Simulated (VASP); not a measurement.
A run of VASP 6.6.1 is set up as follows.

File INCAR:

```
SYSTEM = Li16TeS7
PREC     = Accurate       ! precision mode
ENCUT    = 520            ! plane-wave cutoff, eV
EDIFF    = 1E-7           ! SCF threshold, eV
ISMEAR   = -1             ! smearing method
SIGMA    = 0.01           ! smearing width, eV
LREAL    = Auto         
LASPH    = .TRUE.         ! aspherical terms in the spheres
NELM     = 80             ! most SCF steps
ALGO     = Fast           ! electronic algorithm
ISIF     = 2              ! what is computed and relaxed
LWAVE    = .FALSE.        ! write WAVECAR
LCHARG   = .FALSE.        ! write CHGCAR
GGA      = PE             ! functional
IBRION   = 2              ! ionic algorithm
NSW      = 60             ! ionic steps
EDIFFG   = -0.03          ! ionic threshold
```

File KPOINTS:

```
Automatic mesh
0
G
  3 3 3
  0 0 0
```

POSCAR

```
Li16TeS7
1.0
    0.0000000000      5.6703356858      5.6703356858
    5.6703356858      0.0000000000      5.6703356858
    5.6703356858      5.6703356858      0.0000000000
Li Te S
16 1 7
Direct
    0.3750000000      0.3750000000      0.3750000000
    0.3750000000      0.3750000000      0.8750000000
    0.3750000000      0.8750000000      0.3750000000
    0.3750000000      0.8750000000      0.8750000000
    0.8750000000      0.3750000000      0.3750000000
    0.8750000000      0.3750000000      0.8750000000
    0.8750000000      0.8750000000      0.3750000000
    0.8750000000      0.8750000000      0.8750000000
    0.1250000000      0.1250000000      0.1250000000
    0.1250000000      0.1250000000      0.6250000000
    0.1250000000      0.6250000000      0.1250000000
    0.1250000000      0.6250000000      0.6250000000
    0.6250000000      0.1250000000      0.1250000000
    0.6250000000      0.1250000000      0.6250000000
    0.6250000000      0.6250000000      0.1250000000
    0.6250000000      0.6250000000      0.6250000000
    0.0000000000      0.0000000000      0.0000000000
    0.0000000000      0.0000000000      0.5000000000
    0.0000000000      0.5000000000      0.0000000000
    0.0000000000      0.5000000000      0.5000000000
    0.5000000000      0.0000000000      0.0000000000
    0.5000000000      0.0000000000      0.5000000000
    0.5000000000      0.5000000000      0.0000000000
    0.5000000000      0.5000000000      0.5000000000
```

Potentials or basis: VASP PAW PBE potentials, release 64 (Li_sv, Te, S).

Launch:

```sh
$ cat potpaw_PBE.64/Li_sv/POTCAR potpaw_PBE.64/Te/POTCAR potpaw_PBE.64/S/POTCAR > POTCAR
$ mpirun -np 1 vasp_std > vasp.out
```

(1) Predict the energy gained by relaxing.

(2) Predict the band gap on the k mesh.

## Answers

(1) 23.2 meV/atom.

(2) 2.58 eV, direct.

Caveat: spin-orbit coupling is left out, which moves the levels of the heavy elements.

Run time: the PBE relaxation behind this (24 atoms in its input) took 23 min (wall time) on one MPI rank of Intel Xeon Platinum 8488C (Sapphire Rapids). The host was shared with other jobs, which can slow a run.
